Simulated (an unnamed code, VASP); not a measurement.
# Cross-check of CuF2 (CuF2 monolayer) between VASP and the unnamed code, part 2 of 3

One calculation is typed for both programs; each brings its own data sets. How far apart do they land? The cell is taken from a series of runs on this material, whose earlier steps may have relaxed, scaled, displaced or heated it; both programs get it as it stands.

VASP 6.6.1 and the unnamed code.

So far: Starting point; the unnamed code: single point, LDA, DFT+U, pair 1.

### Step 3. VASP: single point, LDA, DFT+U, pair 1

Level of this step: LDA, DFT+U (Cu d 7.5 eV), spin-polarised from an antiferromagnetic start; plane waves and PAW (Cu, F) (VASP).

The same cell, functional (in two slightly different forms), mesh and smearing now go to VASP, with its own data sets.

Lines of VASP's logs that name or quote its potential files are left out.

The input, INCAR:

```
SYSTEM = CuF2
PREC = Accurate
ENCUT = 520
EDIFF = 1E-06
NELM = 200
ISMEAR = -1
SIGMA = 0.05
LREAL = .FALSE.
ALGO = Normal
GGA = PW92
NBANDS = 34
ISPIN = 2
MAGMOM = 0.76 -0.76 0.08 -0.08 -0 0
LDAU = .TRUE.
LDAUTYPE = 2
LDAUL = 2 -1
LDAUU = 7.5 0
LDAUJ = 0 0
LDAUPRINT = 1
LASPH = .TRUE.
LMAXMIX = 4
LORBIT = 11
LWAVE = .FALSE.
LCHARG = .FALSE.
ISIF = 2
GGA_COMPAT = .FALSE.
KPAR = 2
```

The input, POSCAR:

```
CuF2
1.0
    3.7327980000      0.0000000000      0.0000000000
    0.0000000000      7.4655960000      0.0000000000
    0.0000000000      0.0000000000     15.0000000000
Cu F
2 4
Direct
    0.0000000000      0.0000000000      0.5000000000
    0.0000000000      0.5000000000      0.5000000000
    0.5000000000      0.0000000000      0.5000000000
    0.5000000000      0.5000000000      0.5000000000
    0.0000000000      0.2500000000      0.5000000000
    0.0000000000      0.7500000000      0.5000000000
```

The input, KPOINTS:

```
Automatic mesh
0
Gamma
9 5 1
0 0 0
```

The projector-augmented-wave data sets are Cu and F (LDA family, release 64).

Command:

```sh
$ mpirun -np 2 vasp_std
```

Numbers of over 12 decimals in the logs are rounded to 6 here.

What it wrote:

```text
[banner, memory and clock lines left out]
running    2 mpi-ranks, on    1 nodes
 distrk:  each k-point on    1 cores,    2 groups
 distr:  one band on    1 cores,    1 groups

 POSCAR found type information on POSCAR CuF
 POSCAR found :  2 types and       6 ions
|                                                                             |
|               ----> ADVICE to this user running VASP <----                  |
|                                                                             |
|     You enforced a specific xc type in the INCAR file but a different       |
|     [... a line on the potential file left out ...]
|     I HOPE YOU KNOW WHAT YOU ARE DOING!                                     |
|                                                                             |

 LDA part: xc-table for (Slater(with rela. corr.)+PW92), standard interpolation
 POSCAR, INCAR and KPOINTS ok, starting setup
 FFT: planning ... GRIDC
 FFT: planning ... GRID_SOFT
 FFT: planning ... GRID
 WAVECAR not read
 entering main loop
       N       E                     dE             d eps       ncg     rms          rms(c)
DAV:   1     0.552053027576E+03    0.55205E+03   -0.19369E+04  2040   0.121E+03
DAV:   2     0.833999162184E+02   -0.46865E+03   -0.42719E+03  2670   0.312E+02
DAV:   3    -0.202968849863E+02   -0.10370E+03   -0.10164E+03  2504   0.176E+02
DAV:   4    -0.253511440490E+02   -0.50543E+01   -0.50428E+01  2678   0.540E+01
DAV:   5    -0.254458151612E+02   -0.94671E-01   -0.94625E-01  2598   0.637E+00    0.139E+01
DAV:   6    -0.226079279099E+02    0.28379E+01   -0.27553E+01  3114   0.117E+02    0.460E+00
DAV:   7    -0.231976915804E+02   -0.58976E+00   -0.53174E+00  3100   0.290E+01    0.366E+00
DAV:   8    -0.231866868009E+02    0.11005E-01   -0.75921E-01  2960   0.200E+01    0.221E+00
DAV:   9    -0.231982555527E+02   -0.11569E-01   -0.17505E-01  3136   0.141E+01    0.104E+00
DAV:  10    -0.231893935409E+02    0.88620E-02   -0.95643E-02  3144   0.769E+00    0.296E-01
DAV:  11    -0.231927797494E+02   -0.33862E-02   -0.27893E-02  2752   0.144E+00    0.155E-01
DAV:  12    -0.231943694671E+02   -0.15897E-02   -0.12544E-03  2816   0.104E+00    0.116E-01
DAV:  13    -0.231953899835E+02   -0.10205E-02   -0.90467E-04  2898   0.527E-01    0.432E-02
DAV:  14    -0.231961425466E+02   -0.75256E-03   -0.53449E-04  2808   0.477E-01    0.548E-02
[...]
DAV:  20    -0.231980128093E+02   -0.98181E-04   -0.48905E-06  2434   0.222E-02    0.312E-03
DAV:  21    -0.231980802206E+02   -0.67411E-04   -0.30126E-06  1872   0.200E-02    0.166E-03
DAV:  22    -0.231981025925E+02   -0.22372E-04   -0.79969E-07  1596   0.717E-03    0.164E-03
DAV:  23    -0.231981109175E+02   -0.83251E-05   -0.33142E-07  1426   0.830E-03    0.490E-04
DAV:  24    -0.231981126135E+02   -0.16960E-05   -0.23186E-07  1524   0.456E-03    0.299E-04
DAV:  25    -0.231981144196E+02   -0.18061E-05   -0.11484E-07  1388   0.404E-03    0.237E-04
DAV:  26    -0.231981155989E+02   -0.11793E-05   -0.73595E-08  1380   0.335E-03    0.138E-04
DAV:  27    -0.231981157392E+02   -0.14022E-06   -0.41494E-08  1462   0.238E-03
   1 F= -.23198116E+02 E0= -.23198116E+02  d E =-.112426E-09  mag=     0.0000
```

Hardware: 2 MPI ranks of Intel Xeon Platinum 8488C (Sapphire Rapids), shared host.

From OUTCAR (step 3):

```text
ion  position               nearest neighbor table
   1  0.000  0.000  0.500-   3 1.87   5 1.87   6 1.87   3 1.87
   2  0.000  0.500  0.500-   4 1.87   5 1.87   6 1.87   4 1.87
   3  0.500  0.000  0.500-   1 1.87   1 1.87
   4  0.500  0.500  0.500-   2 1.87   2 1.87
   5  0.000  0.250  0.500-   1 1.87   2 1.87
   6  0.000  0.750  0.500-   1 1.87   2 1.87

  LATTYP: Found a simple orthorhombic cell.
 ALAT       =     3.7327980000
 B/A-ratio  =     2.0000000000
 C/A-ratio  =     4.0184333575

 Subroutine GETGRP returns: Found  8 space group operations
 (whereof  8 operations were pure point group operations)

The static configuration has the point symmetry D_2h.

 Found     15 irreducible k-points:

   k-points           NKPTS =     15   k-points in BZ     NKDIM =     15   number of bands    NBANDS=     34

   dimension x,y,z NGX =    28 NGY =   56 NGZ =  112
   dimension x,y,z NGXF=    56 NGYF=  112 NGZF=  224

   ENCUT  =  520.0 eV  38.22 Ry    6.18 a.u.   6.94 13.88 27.89*2*pi/ulx,y,z

   NELECT =      50.0000    total number of electrons

 k-points in reciprocal lattice and weights: Automatic mesh
   0.00000000  0.00000000  0.00000000       0.022
   0.11111111  0.00000000  0.00000000       0.044
   0.22222222  0.00000000  0.00000000       0.044
   0.33333333  0.00000000  0.00000000       0.044
   0.44444444  0.00000000  0.00000000       0.044
   0.00000000  0.20000000  0.00000000       0.044
   0.11111111  0.20000000  0.00000000       0.089
   0.22222222  0.20000000  0.00000000       0.089
   0.33333333  0.20000000  0.00000000       0.089
[...]
0.33333333  0.40000000  0.00000000       0.089
   0.44444444  0.40000000  0.00000000       0.089

atom =   1  type =  1  l = 2

 onsite density matrix

spin component  1

  0.9920 -0.0000  0.0000  0.0000 -0.0000
 -0.0000  0.9839  0.0000  0.0000 -0.0000
  0.0000  0.0000  0.9755 -0.0000 -0.0005
  0.0000  0.0000 -0.0000  0.9839 -0.0000
 -0.0000 -0.0000 -0.0005 -0.0000  1.0411

spin component  2

  0.9914  0.0000  0.0000 -0.0000  0.0000
  0.0000  0.9830  0.0000  0.0000  0.0000
  0.0000  0.0000  0.9720  0.0000 -0.0074
 -0.0000  0.0000  0.0000  0.9830  0.0000
  0.0000  0.0000 -0.0074  0.0000  0.2249

 occupancies and eigenvectors

  o =  0.2248  v =  0.0000  0.0000  0.0000  0.0000  0.0000  0.0000 -0.0000 -0.0099  0.0000 -1.0000      0.0000  0.0000  0.0000  0.0000  0.0000  0.0000  0.0000  0.0000  0.0000  0.0000
  o =  0.9721  v =  0.0000  0.0000  0.0000  0.0000  0.0000  0.0000 -0.0000 -1.0000  0.0000  0.0099      0.0000  0.0000  0.0000  0.0000  0.0000  0.0000  0.0000  0.0000  0.0000  0.0000
  o =  0.9755  v =  0.0000  0.0000  1.0000  0.0000  0.0078  0.0000  0.0000  0.0000  0.0000  0.0000      0.0000  0.0000  0.0000  0.0000  0.0000  0.0000  0.0000  0.0000  0.0000  0.0000
  o =  0.9830  v =  0.0000  0.0000  0.0000  0.0000  0.0000  0.0000  1.0000 -0.0000  0.0000 -0.0000      0.0000  0.0000  0.0000  0.0000  0.0000  0.0000  0.0000  0.0000  0.0000  0.0000
  o =  0.9830  v =  0.0000  0.0000  0.0000  0.0000  0.0000  0.0000 -0.0000  0.0000  1.0000 -0.0000      0.0000  0.0000  0.0000  0.0000  0.0000  0.0000  0.0000  0.0000  0.0000  0.0000
  o =  0.9839  v =  0.0000 -0.0000  0.0000 -1.0000 -0.0000  0.0000  0.0000  0.0000  0.0000  0.0000      0.0000  0.0000  0.0000  0.0000  0.0000  0.0000  0.0000  0.0000  0.0000  0.0000
  o =  0.9839  v =  0.0000 -1.0000  0.0000  0.0000  0.0000  0.0000  0.0000  0.0000  0.0000  0.0000      0.0000  0.0000  0.0000  0.0000  0.0000  0.0000  0.0000  0.0000  0.0000  0.0000
  o =  0.9914  v =  0.0000  0.0000  0.0000  0.0000  0.0000  1.0000  0.0000  0.0000  0.0000  0.0000      0.0000  0.0000  0.0000  0.0000  0.0000  0.0000  0.0000  0.0000  0.0000  0.0000
  o =  0.9920  v =  1.0000  0.0000  0.0000  0.0000  0.0000  0.0000  0.0000  0.0000  0.0000  0.0000      0.0000  0.0000  0.0000  0.0000  0.0000  0.0000  0.0000  0.0000  0.0000  0.0000
  o =  1.0411  v =  0.0000  0.0000 -0.0078 -0.0000  1.0000  0.0000  0.0000  0.0000  0.0000  0.0000      0.0000  0.0000  0.0000  0.0000  0.0000  0.0000  0.0000  0.0000  0.0000  0.0000

atom =   2  type =  1  l = 2

 onsite density matrix

spin component  1

  0.9914  0.0000  0.0000 -0.0000 -0.0000
  0.0000  0.9830 -0.0000  0.0000 -0.0000
  0.0000 -0.0000  0.9720  0.0000 -0.0074
 -0.0000  0.0000  0.0000  0.9830  0.0000
 -0.0000 -0.0000 -0.0074  0.0000  0.2249

spin component  2

  0.9920  0.0000  0.0000  0.0000  0.0000
  0.0000  0.9839  0.0000  0.0000 -0.0000
  0.0000  0.0000  0.9755 -0.0000 -0.0005
  0.0000  0.0000 -0.0000  0.9839 -0.0000
  0.0000 -0.0000 -0.0005 -0.0000  1.0411

 occupancies and eigenvectors

  o =  0.2248  v =  0.0000  0.0000  0.0099 -0.0000  1.0000  0.0000  0.0000  0.0000  0.0000  0.0000      0.0000  0.0000  0.0000  0.0000  0.0000  0.0000  0.0000  0.0000  0.0000  0.0000
  o =  0.9721  v =  0.0000  0.0000 -1.0000 -0.0000  0.0099  0.0000  0.0000  0.0000  0.0000  0.0000      0.0000  0.0000  0.0000  0.0000  0.0000  0.0000  0.0000  0.0000  0.0000  0.0000
  o =  0.9755  v =  0.0000  0.0000  0.0000  0.0000  0.0000  0.0000  0.0000  1.0000 -0.0000  0.0078      0.0000  0.0000  0.0000  0.0000  0.0000  0.0000  0.0000  0.0000  0.0000  0.0000
  o =  0.9830  v =  0.0000 -1.0000 -0.0000  0.0000  0.0000  0.0000  0.0000  0.0000  0.0000  0.0000      0.0000  0.0000  0.0000  0.0000  0.0000  0.0000  0.0000  0.0000  0.0000  0.0000
  o =  0.9830  v =  0.0000  0.0000 -0.0000  1.0000 -0.0000  0.0000  0.0000  0.0000  0.0000  0.0000      0.0000  0.0000  0.0000  0.0000  0.0000  0.0000  0.0000  0.0000  0.0000  0.0000
  o =  0.9839  v =  0.0000  0.0000  0.0000  0.0000  0.0000  0.0000 -0.0000 -0.0000 -1.0000 -0.0000      0.0000  0.0000  0.0000  0.0000  0.0000  0.0000  0.0000  0.0000  0.0000  0.0000
  o =  0.9839  v =  0.0000  0.0000  0.0000  0.0000  0.0000  0.0000 -1.0000  0.0000  0.0000 -0.0000      0.0000  0.0000  0.0000  0.0000  0.0000  0.0000  0.0000  0.0000  0.0000  0.0000
  o =  0.9914  v =  1.0000  0.0000  0.0000  0.0000  0.0000  0.0000  0.0000  0.0000  0.0000  0.0000      0.0000  0.0000  0.0000  0.0000  0.0000  0.0000  0.0000  0.0000  0.0000  0.0000
  o =  0.9920  v =  0.0000  0.0000  0.0000  0.0000  0.0000  1.0000  0.0000  0.0000  0.0000  0.0000      0.0000  0.0000  0.0000  0.0000  0.0000  0.0000  0.0000  0.0000  0.0000  0.0000
  o =  1.0411  v =  0.0000  0.0000  0.0000  0.0000  0.0000  0.0000 -0.0000 -0.0078  0.0000  1.0000      0.0000  0.0000  0.0000  0.0000  0.0000  0.0000  0.0000  0.0000  0.0000  0.0000

 average (electrostatic) potential at core
       1 -76.8795       2 -76.8795       3 -83.0310       4 -83.0310       5 -83.0490
       6 -83.0490

 E-fermi :  -5.6624

 spin component 1
 k-point     1 :       0.0000    0.0000    0.0000
  band No.  band energies     occupation
    ...
     21      -7.7018      1.00000
     22      -7.4526      1.00000
     23      -7.4452      1.00000
     24      -7.4385      1.00000
     25      -7.3004      1.00000
     26      -3.9836      0.00000
     27      -1.4353      0.00000
     28       0.6148      0.00000
     29       1.2836      0.00000
     30       1.3145      0.00000
    ...

 k-point     2 :       0.1111    0.0000    0.0000
  band No.  band energies     occupation
    ...
     21      -7.6774      1.00000
     22      -7.5255      1.00000
     23      -7.4348      1.00000
     24      -7.4265      1.00000
     25      -7.2443      1.00000
     26      -3.7769      0.00000
     27      -1.2151      0.00000
     28       0.7126      0.00000
     29       1.4033      0.00000
     30       1.4510      0.00000
    ...

 k-point     3 :       0.2222    0.0000    0.0000
  band No.  band energies     occupation
    ...
     21      -7.6409      1.00000
     22      -7.6004      1.00000
     23      -7.4254      1.00000
     24      -7.3784      1.00000
     25      -7.0799      1.00000
     26      -3.3190      0.00000
     27      -0.6038      0.00000
     28       0.9972      0.00000
     29       1.7670      0.00000
     30       1.8612      0.00000
    ...

 k-point     4 :       0.3333    0.0000    0.0000
  band No.  band energies     occupation
    ...
     21      -7.5597      1.00000
     22      -7.4645      1.00000
     23      -7.4147      1.00000
     24      -7.3239      1.00000
     25      -6.8695      1.00000
     26      -2.8786      0.00000
     27       0.2567      0.00000
     28       1.4317      0.00000
     29       2.1715      0.00000
     30       2.3734      0.00000
    ...

 k-point     5 :       0.4444    0.0000    0.0000
  band No.  band energies     occupation
    ...
     21      -7.4076      1.00000
     22      -7.3933      1.00000
     23      -7.3334      1.00000
     24      -7.2886      1.00000
     25      -6.7261      1.00000
     26      -2.6250      0.00000
     27       1.1149      0.00000
     28       1.8780      0.00000
     29       2.2241      0.00000
     30       2.9871      0.00000
    ...

 k-point     6 :       0.0000    0.2000    0.0000
  band No.  band energies     occupation
    ...
     21      -7.6847      1.00000
     22      -7.5064      1.00000
     23      -7.4718      1.00000
     24      -7.4389      1.00000
     25      -7.3147      1.00000
     26      -3.9642      0.00000
     27      -1.2572      0.00000
     28       0.6942      0.00000
     29       0.7899      0.00000
     30       1.4241      0.00000
    ...

  Total       -5.5847557     -5.5217431     -0.1677006      0.0000000      0.0000000      0.0000000
  in kB      -21.4054583    -21.1639414     -0.6427690      0.0000000      0.0000000      0.0000000
  external PRESSURE =     -14.4040562 kB  Pullay stress =       0.0000000 kB

  energy-cutoff  :      520.00
  volume of cell :      418.01
      direct lattice vectors                 reciprocal lattice vectors
     3.732798000  0.000000000  0.000000000     0.267895557  0.000000000  0.000000000
     0.000000000  7.465596000  0.000000000     0.000000000  0.133947779  0.000000000
     0.000000000  0.000000000 15.000000000     0.000000000  0.000000000  0.066666667

 POSITION                                       TOTAL-FORCE (eV/Angst)
 -----------------------------------------------------------------------------------
      0.00000      0.00000      7.50000        -0.000000      0.000000     -0.000000
      0.00000      3.73280      7.50000        -0.000000     -0.000000     -0.000000
      1.86640      0.00000      7.50000        -0.000000      0.000000     -0.000000
      1.86640      3.73280      7.50000        -0.000000      0.000000     -0.000000
      0.00000      1.86640      7.50000         0.000000     -0.000000      0.000000
      0.00000      5.59920      7.50000         0.000000     -0.000000      0.000000
 -----------------------------------------------------------------------------------
    total drift:                               -0.000000      0.000000      0.000000

  FREE ENERGIE OF THE ION-ELECTRON SYSTEM (eV)
  ---------------------------------------------------
  free  energy   TOTEN  =       -23.1981157392 eV

  energy  without entropy=      -23.1981157390  energy(sigma->0) =      -23.19811574

 total charge
# of ion       s       p       d       tot
------------------------------------------
    1        0.323   0.368   9.109   9.801
    2        0.323   0.368   9.109   9.801
    3        1.719   4.354   0.000   6.073
    4        1.719   4.354   0.000   6.073
    5        1.721   4.351   0.000   6.071
    6        1.721   4.351   0.000   6.071
--------------------------------------------------
tot          7.525  18.145  18.219  43.889

 magnetization (x)
# of ion       s       p       d       tot
------------------------------------------
    1       -0.000   0.001   0.822   0.823
    2        0.000  -0.001  -0.822  -0.823
    3        0.005   0.059   0.000   0.064
    4       -0.005  -0.059   0.000  -0.064
    5        0.000   0.000   0.000   0.000
    6        0.000   0.000   0.000   0.000
--------------------------------------------------
tot          0.000   0.000   0.000   0.000

[... 1 further part left out ...]
```

The magnetic state follows from one typed start and may not be the lowest. The gap is read on the k-mesh alone, so it is an upper bound where the band edges lie off the mesh.

### Step 4. Differences

Known differences besides the potentials themselves: VASP starts from the moments at which the unnamed code ended; U acts on the PAW sphere in VASP and on atomic orbitals in the unnamed code, so only states and trends compare; the data sets hold 66 valence electrons in the unnamed code (on its default PAW (the set named soft_2) files) and 50 in VASP; the cutoff is 420 eV in the unnamed code and 520 eV in VASP; VASP's log shows a relativistic correction to its local exchange, the unnamed code's none; site moments are counted in spheres of each program's own size. Total energies have different zeros and are not compared.

The two programs side by side:

| quantity | unnamed code | VASP | difference |
| --- | --- | --- | --- |
| gap on the k mesh (eV) | 2.183 | 2.743 | -0.560 |
| moment on Cu1 (μB) | 0.76 | 0.82 | -0.06 |
| moment on Cu2 (μB) | -0.76 | -0.82 | +0.06 |
| moment on F3 (μB) | 0.08 | 0.06 | +0.01 |
| moment on F4 (μB) | -0.08 | -0.06 | -0.01 |

A gap on the mesh is an upper bound, since the band edges may lie between its points. Where the cell holds vacuum, a pressure given here is an average over it and none of the material.

### Step 5. Further runs

Further runs change the set-up of one program: the unnamed code's method, potentials or start, or VASP's data sets, cutoff or form of LDA. The table gives the unnamed code less VASP for each quantity, since a change that brings one quantity closer may part another. Site moments also change with the sphere that a data set brings.

| run | gap on the k mesh (eV) | moment on Cu1 (μB) | moment on Cu2 (μB) | moment on F3 (μB) | moment on F4 (μB) |
| --- | --- | --- | --- | --- | --- |
| as above | -0.56 | -0.064 | 0.064 | 0.012 | -0.012 |
| VASP with the data sets Cu_sv_GW and F and a cutoff of 610 eV | -1.1 | -0.083 | 0.083 | 0.017 | -0.017 |

### Step 6. The unnamed code: single point, LDA, DFT+U, pair 2

A single point takes one fixed geometry, so differences don't come from the geometry; what else differs is listed under the comparison.

The cell is taken from a series of runs on this material, whose earlier steps may have relaxed, scaled, displaced or heated it; both programs get it as it stands.

The input, input.yaml:

```yaml
crystal:
  lattice:
    - [3.732798, 3.732798, 0.0]
    - [0.0, 7.465596, 0.0]
    - [0.0, 0.0, 15.0]
  atoms:
    - { symbol: Cu, position: [0.0, 0.0, 0.5], spin: 1.0 }
    - { symbol: Cu, position: [0.0, 0.5, 0.5], spin: 1.0 }
    - { symbol: F, position: [0.5, 0.75, 0.5] }
    - { symbol: F, position: [0.5, 0.25, 0.5] }
    - { symbol: F, position: [0.0, 0.25, 0.5] }
    - { symbol: F, position: [0.0, 0.75, 0.5] }
magnetization:
  spin_polarized: true
kpoints:
  mp_grid: { grid: [9, 9, 1] }
hamiltonian:
  xc: lda
  hubbard:
    sites:
      - { species: Cu, l: d, u_eff: 7.5 }
      - { site: 0, l: d, u_eff: 7.5, starting_ns: [{ spin: up, occupation_matrix: cu1_major }, { spin: down, occupation_matrix: cu1_minor }] }
      - { site: 1, l: d, u_eff: 7.5, starting_ns: [{ spin: up, occupation_matrix: cu1_major }, { spin: down, occupation_matrix: cu1_minor }] }
    projectors: ortho-atomic
    occupation_matrices:
      cu1_major:
        matrix:
          - [0.986, 0.0, 0.0, 0.0, 0.0]
          - [0.0, 0.996, 0.0, 0.0, 0.0]
          - [0.0, 0.0, 0.996, 0.0, 0.0]
          - [0.0, 0.0, 0.0, 0.992, 0.0]
          - [0.0, 0.0, 0.0, 0.0, 0.995]
      cu1_minor:
        matrix:
          - [0.985, 0.0, 0.0, 0.0, 0.0]
          - [0.0, 0.997, 0.0, 0.0, 0.0]
          - [0.0, 0.0, 0.997, 0.0, 0.0]
          - [0.0, 0.0, 0.0, 0.228, 0.0]
          - [0.0, 0.0, 0.0, 0.0, 0.996]
scf:
  occupations: { method: fermi_dirac, width: 0.05 }
output:
  eigenvalues: true
```

Command:

```sh
$ dft run input.yaml --threads 4 --pin off --max-ram 8192MiB --backend cpu --events-out ev --progress --plain --runs-dir out
```

What it wrote:

```text
[...]
Crystal: 6 atoms, lattice volume = 418.013 Å³
Basis set: ecut = 420 eV, 8171 PW (Γ)
Bands: 41, of which v1, the nominal top of the filled ones, is band 33 counted from 1 (32 counted from 0)
Symmetry: 32 space group operations
[...]
k-points: 15 of 81
[...]
Starting moments: Σ|m| = 2 μB on 2 of 6 sites
[...]
k-point 1 ↑: bands = [... 29 lower, -6.8558, -6.8351, -6.8005, -6.1700, -5.3317, -0.7611, 1.3240, 2.0903, ... 4 higher]
  k-point 2 ↑: bands = [... 29 lower, -6.9589, -6.8255, -6.7719, -6.3000, -5.6106, -0.4390, 1.4609, 2.2965, ... 4 higher]
  k-point 14 ↓: bands = [... 29 lower, -6.6105, -6.5106, -6.4947, -3.5145, -3.4296, 1.8798, 2.1051, 2.4741, ... 4 higher]
Occupation matrices written to <dir>
[key lines of the parts left out:]
SCF converged after 16 iterations
Magnetization: 2.0000 μB (34.0000 up, 32.0000 down)
Free energy (F): -16280.148452 eV
Fermi energy:    -4.789197 eV
```

The job ended after 12 s (4 threads of Arm Neoverse V2, shared host; peak memory 1 GiB).

(Continued in part 3 of 3.)

[Lines on the potential files, build, host, timing and source positions are cut from VASP's logs without a mark.]

[Logs are printed without paths, hosts, clocks, repeated set-up lines and the standing remarks that a program may print on its own settings, such as how far it seeks lower states.]

[Hosts, paths, dates, database ids (printed as entryN), source tags and the programs' standing remarks are cut or masked in the printed files.]

[VASP runs that did not converge can be left out without a line of their own.]
